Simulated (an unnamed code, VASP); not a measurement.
# Te2Pt in two plane-wave programs

One calculation is typed for both programs; each brings its own data sets and cutoff. How far apart do they land? The cell is taken from a series of VASP runs on this material, whose earlier steps may have relaxed, scaled or displaced it; both programs get it as it stands.

Program: the unnamed code. Level of theory: plane waves, with VASP 6.6.1 beside it; relaxation of cell and atoms at PBEsol. Results are calculated unless marked as measured.

**1. The structure**

It takes space group P-3m1 (No. 164, trigonal). Conventional cell: a = 4.044 Å, b = 4.044 Å, c = 5.127 Å, α = 90.00°, β = 90.00°, γ = 120.00°. Nearest to Pt lie 6 Te at 2.69 Å. Nearest to Te lie 3 Pt at 2.69 Å. Farther neighbours and most contacts between anions are not listed.

Coordinates:

```
Pt Te
1.0
     4.04389    0.00000    0.00000
    -2.02195    3.50211    0.00000
     0.00000    0.00000    5.12718
Pt Te
1 2
Direct
  0.00000 0.00000 0.00000
  0.66667 0.33333 0.73754
  0.33333 0.66667 0.26246
```

**2. VASP: relaxation of cell and atoms, PBEsol**

The relaxed volume is the usual yardstick between codes: its relative difference is about their pressure difference at one cell divided by the bulk modulus.

Lines of VASP's logs that name or quote its potential files are left out.

Input file INCAR:

```
SYSTEM = Te2Pt
PREC = Accurate
ENCUT = 520
EDIFF = 1E-07
NELM = 100
ISMEAR = 0
SIGMA = 0.05
LREAL = .FALSE.
ALGO = Normal
GGA = PS
NBANDS = 17
LASPH = .TRUE.
LORBIT = 11
LWAVE = .FALSE.
LCHARG = .FALSE.
KPAR = 4
IBRION = 2
NSW = 50
ISIF = 3
EDIFFG = -0.005
```

Input file POSCAR:

```
Te2Pt
1.0
    4.0438911898      0.0000000000      0.0000000000
   -2.0219455949      3.5021125005      0.0000000000
    0.0000000000      0.0000000000      5.1271784760
Pt Te
1 2
Direct
    0.0000000000      0.0000000000      0.0000000000
    0.6666666667      0.3333333333      0.7375392663
    0.3333333333      0.6666666667      0.2624607337
```

Input file KPOINTS:

```
Automatic mesh
0
Gamma
14 14 10
0 0 0
```

Potentials, in the order of the species: Pt and Te (PBE family, release 64).

Run with:

```bash
$ mpirun -np 4 vasp_std
```

Numbers of over 12 decimals in the logs are rounded to 6 here.

The program printed:

```text
[banner, memory and clock lines left out]
running    4 mpi-ranks, on    1 nodes
 distrk:  each k-point on    1 cores,    4 groups
 distr:  one band on    1 cores,    1 groups

 POSCAR found type information on POSCAR PtTe
 POSCAR found :  2 types and       3 ions
|                                                                             |
|               ----> ADVICE to this user running VASP <----                  |
|                                                                             |
|     You enforced a specific xc type in the INCAR file but a different       |
|     [... a line on the potential file left out ...]
|     I HOPE YOU KNOW WHAT YOU ARE DOING!                                     |
|                                                                             |

 LDA part: xc-table for (Slater+PW92), standard interpolation
 POSCAR, INCAR and KPOINTS ok, starting setup
 FFT: planning ... GRIDC
 FFT: planning ... GRID_SOFT
 FFT: planning ... GRID
 WAVECAR not read
 entering main loop
       N       E                     dE             d eps       ncg     rms          rms(c)
DAV:   1     0.101425349078E+03    0.10143E+03   -0.93631E+03  7120   0.110E+03
DAV:   2    -0.114264499213E+02   -0.11285E+03   -0.10967E+03  8909   0.199E+02
DAV:   3    -0.156729278446E+02   -0.42465E+01   -0.42139E+01  8345   0.398E+01
DAV:   4    -0.157269163756E+02   -0.53989E-01   -0.53878E-01  9322   0.487E+00
DAV:   5    -0.157279509107E+02   -0.10345E-02   -0.10345E-02  8819   0.589E-01    0.136E+01
DAV:   6    -0.154171962462E+02    0.31075E+00   -0.25614E+00  7341   0.134E+01    0.907E+00
DAV:   7    -0.152951669676E+02    0.12203E+00   -0.60263E-01  7280   0.746E+00    0.393E+00
DAV:   8    -0.152643068128E+02    0.30860E-01   -0.76580E-02  7894   0.219E+00    0.103E+00
DAV:   9    -0.152625759228E+02    0.17309E-02   -0.77951E-03  7883   0.720E-01    0.495E-01
DAV:  10    -0.152625038692E+02    0.72054E-04   -0.11670E-03  8091   0.222E-01    0.794E-02
DAV:  11    -0.152624788763E+02    0.24993E-04   -0.18090E-04  8061   0.973E-02    0.460E-02
DAV:  12    -0.152624791912E+02   -0.31487E-06   -0.10639E-05  8833   0.207E-02    0.304E-02
DAV:  13    -0.152624787860E+02    0.40516E-06   -0.19744E-06  7622   0.966E-03    0.705E-03
DAV:  14    -0.152624781462E+02    0.63978E-06   -0.18894E-06  7659   0.112E-02    0.159E-03
DAV:  15    -0.152624781727E+02   -0.26435E-07   -0.87338E-08  3801   0.194E-03
   1 F= -.15262478E+02 E0= -.15261440E+02  d E =-.152625E+02
 curvature:   0.00 expect dE= 0.000E+00 dE for cont linesearch  0.000E+00
 trial: gam= 0.00000 g(F)=  0.293E-07 g(S)=  0.683E-05 ort = 0.000E+00 (trialstep = 0.100E+01)
 search vector abs. value=  0.686E-05
 bond charge predicted
       N       E                     dE             d eps       ncg     rms          rms(c)
DAV:   1    -0.152625274048E+02   -0.49259E-04   -0.82175E-04  7342   0.228E-01    0.435E-02
DAV:   2    -0.152624910265E+02    0.36378E-04   -0.25692E-04  7274   0.150E-01    0.301E-02
DAV:   3    -0.152624805766E+02    0.10450E-04   -0.27291E-05  7368   0.498E-02    0.951E-03
DAV:   4    -0.152624787628E+02    0.18138E-05   -0.52448E-06  7747   0.115E-02    0.402E-03
DAV:   5    -0.152624783970E+02    0.36581E-06   -0.73401E-07  8154   0.627E-03    0.608E-03
DAV:   6    -0.152624783814E+02    0.15562E-07   -0.72452E-08  3762   0.233E-03
   2 F= -.15262478E+02 E0= -.15261439E+02  d E =-.208793E-06
 trial-energy change:   -0.000000  1 .order   -0.000002   -0.000007    0.000003
 step:   0.4471(harm=  0.6723)  dis= 0.00001  next Energy=   -15.262480 (dE=-0.139E-05)
 bond charge predicted
       N       E                     dE             d eps       ncg     rms          rms(c)
DAV:   1    -0.152624938631E+02   -0.15466E-04   -0.25508E-04  7305   0.128E-01    0.242E-02
DAV:   2    -0.152624829146E+02    0.10949E-04   -0.77966E-05  7249   0.825E-02    0.162E-02
DAV:   3    -0.152624798722E+02    0.30423E-05   -0.82379E-06  7335   0.274E-02    0.531E-03
DAV:   4    -0.152624795894E+02    0.28285E-06   -0.16284E-06  7720   0.636E-03    0.215E-03
DAV:   5    -0.152624796212E+02   -0.31812E-07   -0.20446E-07  4122   0.346E-03
   3 F= -.15262480E+02 E0= -.15261441E+02  d E =-.144854E-05
 curvature:  -0.18 expect dE=-0.423E-06 dE for cont linesearch -0.435E-07
 trial: gam= 0.15855 g(F)=  0.698E-06 g(S)=  0.169E-05 ort = 0.130E-05 (trialstep = 0.889E+00)
 search vector abs. value=  0.297E-05
 reached required accuracy - stopping structural energy minimisation
```

Parts of OUTCAR (step 2):

```text
ion  position               nearest neighbor table
   1  0.000  0.000  0.000-   2 2.69   3 2.69   3 2.69   2 2.69   2 2.69   3 2.69
   2  0.667  0.333  0.738-   1 2.69   1 2.69   1 2.69   3 3.37   3 3.37   3 3.37   3 3.56   3 3.56
                             3 3.56
   3  0.333  0.667  0.262-   1 2.69   1 2.69   1 2.69   2 3.37   2 3.37   2 3.37   2 3.56   2 3.56
                             2 3.56

  LATTYP: Found a hexagonal cell.
 ALAT       =     4.0438911898
 C/A-ratio  =     1.2678824022

 Subroutine GETGRP returns: Found 12 space group operations
 (whereof 12 operations were pure point group operations)

The static configuration has the point symmetry D_3d.

 Found    208 irreducible k-points:

   k-points           NKPTS =    208   k-points in BZ     NKDIM =    208   number of bands    NBANDS=     17

   dimension x,y,z NGX =    30 NGY =   30 NGZ =   40
   dimension x,y,z NGXF=    60 NGYF=   60 NGZF=   80

   ENCUT  =  520.0 eV  38.22 Ry    6.18 a.u.   7.52  7.52  9.53*2*pi/ulx,y,z

   NELECT =      22.0000    total number of electrons

 k-points in reciprocal lattice and weights: Automatic mesh
   0.00000000  0.00000000  0.00000000       0.001
   0.07142857  0.00000000  0.00000000       0.003
   0.14285714  0.00000000  0.00000000       0.003
   0.21428571  0.00000000  0.00000000       0.003
   0.28571429  0.00000000  0.00000000       0.003
   0.35714286  0.00000000  0.00000000       0.003
   0.42857143  0.00000000  0.00000000       0.003
   0.50000000  0.00000000  0.00000000       0.002
   0.07142857  0.07142857  0.00000000       0.003
[...]
0.28571429  0.28571429  0.50000000       0.003
   0.35714286  0.28571429  0.50000000       0.003

 average (electrostatic) potential at core
       1 -65.8678       2 -86.3253       3 -86.3253

 E-fermi :   8.6632

 k-point     1 :       0.0000    0.0000    0.0000
  band No.  band energies     occupation
    ...
      6       4.9238      2.00000
      7       4.9238      2.00000
      8       6.0214      2.00000
      9       8.1790      2.00000
     10       8.1790      2.00000
     11       9.5698      0.00000
     12       9.5698      0.00000
     13      10.2870      0.00000
     14      11.1852      0.00000
     15      12.8332      0.00000
    ...

 k-point     2 :       0.0714    0.0000    0.0000
  band No.  band energies     occupation
    ...
      6       4.8780      2.00000
      7       4.8966      2.00000
      8       5.9539      2.00000
      9       7.7508      2.00000
     10       7.9769      2.00000
     11       9.1876      0.00000
     12       9.7453      0.00000
     13      10.4780      0.00000
     14      11.6209      0.00000
     15      13.1285      0.00000
    ...

 k-point     3 :       0.1429    0.0000    0.0000
  band No.  band energies     occupation
    ...
      7       4.8263      2.00000
      8       5.7201      2.00000
      9       7.0194      2.00000
     10       7.5390      2.00000
     11       8.5834      1.97597
     12      10.1059      0.00000
     13      10.5626      0.00000
     14      12.3686      0.00000
     15      13.3811      0.00000
     16      14.6989      0.00000
    ...

  Total       -0.0049126     -0.0049126      0.0075238     -0.0000000      0.0000000      0.0000000
  in kB       -0.1083722     -0.1083722      0.1659747     -0.0000000      0.0000000      0.0000000
  external PRESSURE =      -0.0169232 kB  Pullay stress =       0.0000000 kB

  energy-cutoff  :      520.00
  volume of cell :       72.63
      direct lattice vectors                 reciprocal lattice vectors
     4.044086154  0.000000000  0.000000000     0.247274653  0.142764087  0.000000000
    -2.022043077  3.502281345 -0.000000000    -0.000000000  0.285528175  0.000000000
     0.000000000  0.000000000  5.127852927    -0.000000000  0.000000000  0.195013393

 POSITION                                       TOTAL-FORCE (eV/Angst)
 -----------------------------------------------------------------------------------
     -2.02204      3.50228      5.12785        -0.000000      0.000000     -0.000000
      2.02204      1.16743      3.78200         0.000000     -0.000000      0.002690
     -0.00000      2.33485      1.34585         0.000000      0.000000     -0.002690
 -----------------------------------------------------------------------------------
    total drift:                                0.000000      0.000000      0.000000

  FREE ENERGIE OF THE ION-ELECTRON SYSTEM (eV)
  ---------------------------------------------------
  free  energy   TOTEN  =       -15.2624796212 eV

  energy  without entropy=      -15.2604022487  energy(sigma->0) =      -15.26144093

 reached required accuracy - stopping structural energy minimisation

 total charge
# of ion       s       p       d       tot
------------------------------------------
    1        0.670   0.631   8.097   9.398
    2        1.398   1.852   0.074   3.324
    3        1.398   1.852   0.074   3.324
--------------------------------------------------
tot          3.465   4.335   8.246  16.045

[... 3 further parts left out ...]
```

CONTCAR:

```
Te2Pt
   1.00000000000000
     4.0440861540627120    0.0000000000000000    0.0000000000000000
    -2.0220430770313560    3.5022813445043375   -0.0000000000000000
     0.0000000000000000    0.0000000000000000    5.1278529266176864
  Pt              Te
     1     2
Direct
     0.0000000000000000    1.0000000000000000    1.0000000000000000
     0.6666666667000030    0.3333333332999970    0.7375415871209415
     0.3333333332999970    0.6666666667000030    0.2624584128790585
```

**3. The unnamed code: relaxation of cell and atoms, PBEsol**

The unnamed code runs on its default PAW (the set named soft_2) files.

The same cell, functional, mesh and smearing now go to the unnamed code, which takes its cutoff from its data sets.

Input file input.yaml:

```yaml
crystal:
  lattice:
    - [4.0438911898, 0.0, 0.0]
    - [-2.0219455949, 3.5021125005, 0.0]
    - [0.0, 0.0, 5.127178476]
  atoms:
    - { symbol: Pt, position: [0.0, 0.0, 0.0] }
    - { symbol: Te, position: [0.6666666667, 0.3333333333, 0.7375392663] }
    - { symbol: Te, position: [0.3333333333, 0.6666666667, 0.2624607337] }
hamiltonian:
  xc: pbesol
  pseudopotentials: { kind: paw }
kpoints:
  mp_grid: { grid: [14, 14, 10] }
scf:
  occupations: { method: gaussian, width: 0.05 }
relax:
  f_tol: 0.01
  max_steps: 60
  cell: { stress_tol: 0.05 }
output:
  forces: true
  stress: true
```

Run with:

```bash
$ dft run input.yaml --threads 4 --pin off --max-ram 9216MiB --backend cpu --events-out ev --progress --plain --runs-dir out
```

The program printed:

```text
Engine: dft, aarch64-unknown-linux-gnu
Pseudopotentials: kind: paw
Pseudopotential: Pt, paw, valence charge 18, recommended cutoff 420 eV (normal), Pt.paw
Pseudopotential: Te, paw, valence charge 16, recommended cutoff 420 eV (normal), Te.paw
Functional definition: PBEsol
  exchange = pbesol_x
  correlation = pbesol_c
Crystal: 3 atoms, lattice volume = 72.612 Å³
Basis set: ecut = 420 eV, 1409 PW (Γ), exchange–correlation on 60×60×72 points (8 copies of the dense FFT grid, shifted against one another)
Bands: 30, of which v1, the nominal top of the filled ones, is band 25 counted from 1 (24 counted from 0)
Symmetry: 12 space group operations
Space group: P-3m1 (ITA 164), of the structure as read, at distance tolerance 4.2e-5 Å
k-points: 208 of 1960
Non-local potential: Pt, projectors of the file, l = 0: 3, l = 1: 2, l = 2: 2, l = 3: 1
Non-local potential: Te, projectors of the file, l = 0: 2, l = 1: 2, l = 2: 2, l = 3: 2
PAW form: soft (Blöchl's): semilocal exchange-correlation on the pseudo side does not see the compensation charge
PAW frozen core: Pt, regenerated for the run's functional, and the local potential with it (the file was generated under x = pbe(κ = 0.804, μ = 0.219515), c = pbe(β = 0.066725))
PAW frozen core: Te, regenerated for the run's functional, and the local potential with it (the file was generated under x = pbe(κ = 0.804, μ = 0.219515), c = pbe(β = 0.066725))
PAW one-centre angular grid: Pt, 590 points (default); XC on 64 Gauss nodes
PAW one-centre angular grid: Te, 590 points (default); XC on 64 Gauss nodes
Initial density: superposition of atomic densities (neutral atoms: chi_scale 0, normalization atom), corrected by the library's trained network
Initial wavefunctions: pseudopotential atomic-orbital guess
Functional: x = pbesol(κ = 0.804, μ = 0.123457), c = pbesol(β = 0.046)
SCF iter   1: F=—  HF=-26188.078124 eV  |F-HF|=—  |Δ(HF+E_count)|=         —  Δρ=4.81e-3  dr2=1.87e-2  ethr=1.77e-3  ⟨swp⟩=6.4  Hψ=27111  notcnv=0
preconditioner: auto → LDOS  [metal: Δε(μ)=0.009 eV  Ē_g=8.970 eV  σ=0.050 eV  W_gap=0.11  n_scr=22 (ndim 8)  ℏωp=20.4 eV  f_vac=0.010  D(μ)=1.59/eV (n_scr^D=8)  β→1.0]
SCF iter   2: F=—  HF=-26188.076460 eV  |F-HF|=—  |Δ(HF+E_count)|=   1.66e-3  Δρ=2.74e-3  dr2=8.04e-3  ethr=3.73e-5  ⟨swp⟩=2.0  Hψ=13756  notcnv=0  defer=176
preconditioner: auto → Kerker (q_TF=auto, 2.564 Å⁻¹)  [metal: Δε(μ)=0.014 eV  Ē_g=8.978 eV  σ=0.050 eV  W_gap=0.16  n_scr=22 (ndim 8)  ℏωp=20.4 eV  f_vac=0.009  D(μ)=1.65/eV (n_scr^D=8)  β→0.5]
SCF iter   3: F=—  HF=-26188.073423 eV  |F-HF|=—  |Δ(HF+E_count)|=   3.04e-3  Δρ=6.60e-4  dr2=2.96e-4  ethr=1.61e-5  ⟨swp⟩=2.0  Hψ=11005  notcnv=0  defer=176
SCF iter   4: F=—  HF=-26188.073411 eV  |F-HF|=—  |Δ(HF+E_count)|=   1.25e-5  Δρ=2.40e-4  dr2=4.87e-5  ethr=5.92e-7  ⟨swp⟩=2.4  Hψ=9086  notcnv=0  defer=176
SCF iter   5: F=—  HF=-26188.073427 eV  |F-HF|=—  |Δ(HF+E_count)|=   1.69e-5  Δρ=6.88e-5  dr2=6.79e-6  ethr=9.74e-8  ⟨swp⟩=2.0  Hψ=7933  notcnv=0  defer=176
SCF iter   6: F=—  HF=-26188.073429 eV  |F-HF|=—  |Δ(HF+E_count)|=   1.77e-6  Δρ=2.17e-5  dr2=6.49e-7  ethr=1.36e-8  ⟨swp⟩=2.0  Hψ=8221  notcnv=0  defer=176
SCF iter   7: F=-26188.073429 eV  HF=-26188.073429 eV  |F-HF|=2.48e-8  |Δ(HF+E_count)|=   3.79e-8  Δρ=7.76e-6  dr2=6.80e-8  ethr=2.00e-10  ⟨swp⟩=5.0  Hψ=21607  notcnv=0
SCF 1 converged in 7 iterations: F = -26188.073429 eV  dr2 = 6.80e-8
  greatest PAW one-centre occupation: 1.000 electrons in one spin orbital (limit 2), on the Pt atom at site 0 (counted from 0), in its partial waves of l = 0
relax step   1: F+E_penalty+E_count = -26188.07342917 eV  Δ(F+E_penalty+E_count) = +0.000e0 eV  max|allowed force component| = 5.226e-3 eV/Å  Δτ_max = 0.0000 Å  P = +0.116 GPa  Ω = 72.612 Å³  (7 SCF iters, dr2 threshold 1.00e-7 eV, accepted)
[...]
relax step   2: F+E_penalty+E_count = -26188.07278395 eV  Δ(F+E_penalty+E_count) = +6.452e-4 eV  max|allowed force component| = 4.710e-2 eV/Å  Δτ_max = 0.0106 Å  P = -0.174 GPa  Ω = 73.117 Å³  energy of the carried Pulay correction = -1.328e-4 eV  (6 SCF iters, dr2 threshold 3.48e-8 eV, rejected (line search))
[...]
relax step   3: F+E_penalty+E_count = -26188.07345314 eV  Δ(F+E_penalty+E_count) = -2.397e-5 eV  max|allowed force component| = 1.873e-3 eV/Å  Δτ_max = 0.0022 Å  P = -0.020 GPa  Ω = 72.770 Å³  energy of the carried Pulay correction = -4.166e-5 eV  (9 SCF iters, accepted)
[...]
relax step   4: F+E_penalty+E_count = -26188.07349210 eV  Δ(F+E_penalty+E_count) = -3.896e-5 eV  max|allowed force component| = 1.872e-3 eV/Å  Δτ_max = 0.0000 Å  P = -0.020 GPa  Ω = 72.770 Å³  stress off target by 3.32e-2 GPa  SCF on the basis re-selected at this cell (its energy is not comparable with the rows above)  (4 SCF iters)
basis re-selected at this cell: Δ(F+E_penalty+E_count) = -3.896e-5 eV, ΔP = -0.000 GPa vs the last step (what re-selecting the basis moved, of the pressure what is left beyond the Pulay correction that the steps carried, after the strain that the cell walked since its last selection, with what the two solves' SCF thresholds leave and, on support functions, any second-order correction that the steps lacked; it is no m [...]
SCF converged after 4 iterations
Free energy (F): -26188.073492 eV
Harris-Foulkes:  -26188.073492 eV  (|F-HF|=0.00e0)
Internal energy: -26188.071424 eV  (E = F + TS)
E sigma→0 (E₀):  -26188.072458 eV
Entropy (-TS):   -0.002068 eV (-0.689 meV/atom)
Fermi energy:    13.766410 eV
--- Per-component energies (eV) ---
  E_band       = -697.159885
  E_kinetic    = 1002.337456
  E_local      = -4415.374041  (includes V_loc(G=0)·N_el)
  E_nonlocal   = -413.291182
  E_hartree    = 2347.474564
  E_xc         = -508.735489
  E_vxc        = -512.981122  (∫ρ·V_xc dr)
  E_paw        = -18486.481499  (= ΣΔE_a)
  E_vpaw       = -1052.799854  (= ΣTr[D̂ρ^β])
  E_aug_tail   = -0.000172  (compensation charges beyond the density's cutoff)
  E_ewald      = -5715.037673
  E_core_change = 1.036612  (= ΣΔE_core)
  E_smearing   = -0.002068  (= −TS)
  E_closure    = 0.000000  (closes the sum)
  Σ components = -26188.073492   (vs F -26188.073492, Δ=0.00e0)
--- Forces (eV/Å), atoms counted from 1 ---
  atom   1  Pt     0.00000000     0.00000000     0.00000000
  atom   2  Te     0.00000000    -0.00000000     0.00187155
  atom   3  Te     0.00000000     0.00000000    -0.00187155
  max |Σ_I F_I| component: 2.89e-19 eV/Å
--- Stress (GPa, compression-positive) ---
       -0.033153      -0.000000      -0.000000
       -0.000000      -0.033153       0.000000
       -0.000000       0.000000       0.007021
  P = ⅓ Tr σ = -0.0198 GPa (-0.198 kbar)
--- Relaxed structure (3 steps of the walk, 2 accepted, 1 SCFs on fresh bases) ---
  F+E_penalty+E_count = -26188.07349210 eV   max|allowed force component| = 1.872e-3 eV/Å   (the final SCF, on the basis selected at the relaxed cell)
  cell:  # Å, volume = 72.7701 Å³
    - [4.046028, 0.0, 2.4662053820055434e-19]
    - [-2.023014, 3.503963, -1.2331026910028191e-19]
    - [3.126858404083808e-19, 0, 5.132919]
  atoms:
    - { symbol: Pt, position: [0, 0.0, 0.0] }
    - { symbol: Te, position: [0.666667, 0.333333, 0.737961] }
    - { symbol: Te, position: [0.333333, 0.666667, 0.262039] }
```

It took 21 s on 4 threads of Arm Neoverse V1, shared host; peak memory 0.65 GiB; 80 s of CPU time.

**4. Differences**

Known differences besides the potentials themselves: both relaxations stop at a tolerance, which leaves soft axes loose, and VASP keeps its plane-wave basis; the data sets hold 50 valence electrons in the unnamed code (default PAW (the set named soft_2) files) and 22 in VASP; the cutoff is 420 eV in the unnamed code and 520 eV in VASP; the unnamed code makes its cores anew for this functional, VASP keeps those of its PBE data sets; the unnamed code adds a Pulay correction to the stress that steers its cell, VASP none. Total energies have different zeros and are not compared.

The two programs side by side:

```csv
quantity,unnamed code,VASP,difference
volume (Å³),72.77,72.63,+0.19 %
"edge a after relaxation, in the typed setting (Å)",4.046,4.044,+0.05 %
"edge c after relaxation, in the typed setting (Å)",5.133,5.128,+0.10 %
```

The walks stopped with -0.02 GPa left in the unnamed code and 0.00 GPa in VASP; each walk ends within a tolerance, so the volume difference is uncertain by about these residues over the bulk modulus, most in soft cells.

**5. Summary of results**

| Quantity | Value |
| --- | --- |
| difference in volume (relaxation of cell and atoms, PBEsol) | 0.19 % |

What this shows: The difference in volume is 0.19 % (relaxation of cell and atoms, PBEsol), within the 1.2 % picked in this series as the mark of a large difference, as far as the stopping tolerances let one tell. Such differences can come from data sets, numerical settings and the points named under the comparisons, not from the functional's error against experiment.

[Lines on the potential files, build, host, timing and source positions are cut from VASP's logs without a mark.]

[Logs are printed without paths, hosts, clocks, repeated set-up lines and the standing remarks that a program may print on its own settings, such as how far it seeks lower states.]

[Hosts, paths, dates, database ids (printed as entryN), source tags and the programs' standing remarks are cut or masked in the printed files.]
